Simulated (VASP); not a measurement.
Input of a VASP 6.6.1 run:

File POSCAR:

```
PbS
1.0
    0.0000000000      2.9657500000      2.9657500000
    2.9657500000      0.0000000000      2.9657500000
    2.9657500000      2.9657500000      0.0000000000
Pb S
1 1
Direct
    0.0000000000      0.0000000000      0.0000000000
    0.5000000000      0.5000000000      0.5000000000
```

Contents of INCAR.step1:

```
SYSTEM = PbS
ALGO     = Normal         ! electronic algorithm
EDIFF    = 1E-7           ! SCF threshold, eV
EDIFFG   = -0.005         ! ionic threshold
ENCUT    = 600            ! plane-wave cutoff, eV
GGA      = OR             ! functional
GGA_COMPAT= .False.      
IBRION   = 2              ! ionic algorithm
ISIF     = 3              ! what is computed and relaxed
ISMEAR   = 0              ! smearing method
LASPH    = .True.         ! aspherical terms in the spheres
LCHARG   = .False.        ! write CHGCAR
LREAL    = .False.        ! projectors in reciprocal space
LWAVE    = .False.        ! write WAVECAR
NELM     = 150            ! most SCF steps
NSW      = 60             ! ionic steps
PREC     = Accurate       ! precision mode
SIGMA    = 0.02           ! smearing width, eV
```

The input INCAR.step2:

```
SYSTEM = PbS
ALGO     = Normal         ! electronic algorithm
EDIFF    = 1E-7           ! SCF threshold, eV
EDIFFG   = -0.005         ! ionic threshold
ENCUT    = 600            ! plane-wave cutoff, eV
GGA      = OR             ! functional
GGA_COMPAT= .False.      
IBRION   = 2              ! ionic algorithm
ISIF     = 3              ! what is computed and relaxed
ISMEAR   = 0              ! smearing method
LASPH    = .True.         ! aspherical terms in the spheres
LCHARG   = .False.        ! write CHGCAR
LREAL    = .False.        ! projectors in reciprocal space
LWAVE    = .False.        ! write WAVECAR
NELM     = 150            ! most SCF steps
NSW      = 40             ! ionic steps
PREC     = Accurate       ! precision mode
SIGMA    = 0.02           ! smearing width, eV
```

Contents of INCAR.step3:

```
SYSTEM = PbS
ALGO     = Normal         ! electronic algorithm
EDIFF    = 1E-7           ! SCF threshold, eV
ENCUT    = 600            ! plane-wave cutoff, eV
GGA      = OR             ! functional
GGA_COMPAT= .False.      
ISIF     = 2              ! what is computed and relaxed
ISMEAR   = 0              ! smearing method
LASPH    = .True.         ! aspherical terms in the spheres
LCHARG   = .False.        ! write CHGCAR
LREAL    = .False.        ! projectors in reciprocal space
LWAVE    = .False.        ! write WAVECAR
NBANDS   = 17             ! bands
NELM     = 150            ! most SCF steps
PREC     = Accurate       ! precision mode
SIGMA    = 0.02           ! smearing width, eV
```

Contents of KPOINTS:

```
k-points
0
Gamma
  6 6 6
```

The input KPOINTS_OPT:

```
path GXWKGLUWLK,UX
8
line-mode
reciprocal
 0.0000000000  0.0000000000  0.0000000000  G
 0.5000000000  0.0000000000  0.5000000000  X

 0.5000000000  0.0000000000  0.5000000000  X
 0.5000000000  0.2500000000  0.7500000000  W

 0.5000000000  0.2500000000  0.7500000000  W
 0.3750000000  0.3750000000  0.7500000000  K

 0.3750000000  0.3750000000  0.7500000000  K
 0.0000000000  0.0000000000  0.0000000000  G

 0.0000000000  0.0000000000  0.0000000000  G
 0.5000000000  0.5000000000  0.5000000000  L

 0.5000000000  0.5000000000  0.5000000000  L
 0.6250000000  0.2500000000  0.6250000000  U

 0.6250000000  0.2500000000  0.6250000000  U
 0.5000000000  0.2500000000  0.7500000000  W

 0.5000000000  0.2500000000  0.7500000000  W
 0.5000000000  0.5000000000  0.5000000000  L

 0.5000000000  0.5000000000  0.5000000000  L
 0.3750000000  0.3750000000  0.7500000000  K

 0.6250000000  0.2500000000  0.6250000000  U
 0.5000000000  0.0000000000  0.5000000000  X
```

Potentials or basis: VASP PAW PBE potentials, release 64 (Pb_d, S).

The run is started by

```bash
$ cat potpaw_PBE.64/Pb_d/POTCAR potpaw_PBE.64/S/POTCAR > POTCAR
$ cp INCAR.step1 INCAR
$ cp POSCAR.step1 POSCAR
$ mpirun -np 1 vasp_std > vasp.out
$ cp CONTCAR POSCAR
$ rm WAVECAR CHG
$ cp INCAR.step2 INCAR
$ mpirun -np 1 vasp_std > vasp.out
$ cp CONTCAR POSCAR
$ rm WAVECAR CHG
$ cp INCAR.step3 INCAR
$ mpirun -np 1 vasp_std > vasp.out
```

Predict the band gap along the path.

0.42 eV, direct.

Predict the band gap on the k mesh.

0.42 eV, direct.

Predict the relaxed volume.

26.69 Å³/atom.

Estimate the space group after relaxing (to 0.05 Å).

Fm-3m (No. 225).

Final structure:
```yaml
crystal:
  lattice:
    - [0.00000, 2.98857, 2.98857]
    - [2.98857, 0.00000, 2.98857]
    - [2.98857, 2.98857, 0.00000]
  atoms:
    - { symbol: Pb, position: [0.00000, 0.00000, 0.00000] }
    - { symbol: S, position: [0.50000, 0.50000, 0.50000] }
```

Caveat: the PAW data sets were made with another functional, which shifts forces and pressure a little; spin-orbit coupling is left out, which as a rule narrows the gap of such compounds by several tenths of an eV.

Cost: the VASP run behind this (2 atoms in its input) took 1.7 min of wall time on one MPI rank of Intel Xeon Platinum 8488C (Sapphire Rapids). The host was shared, so the time is rough.
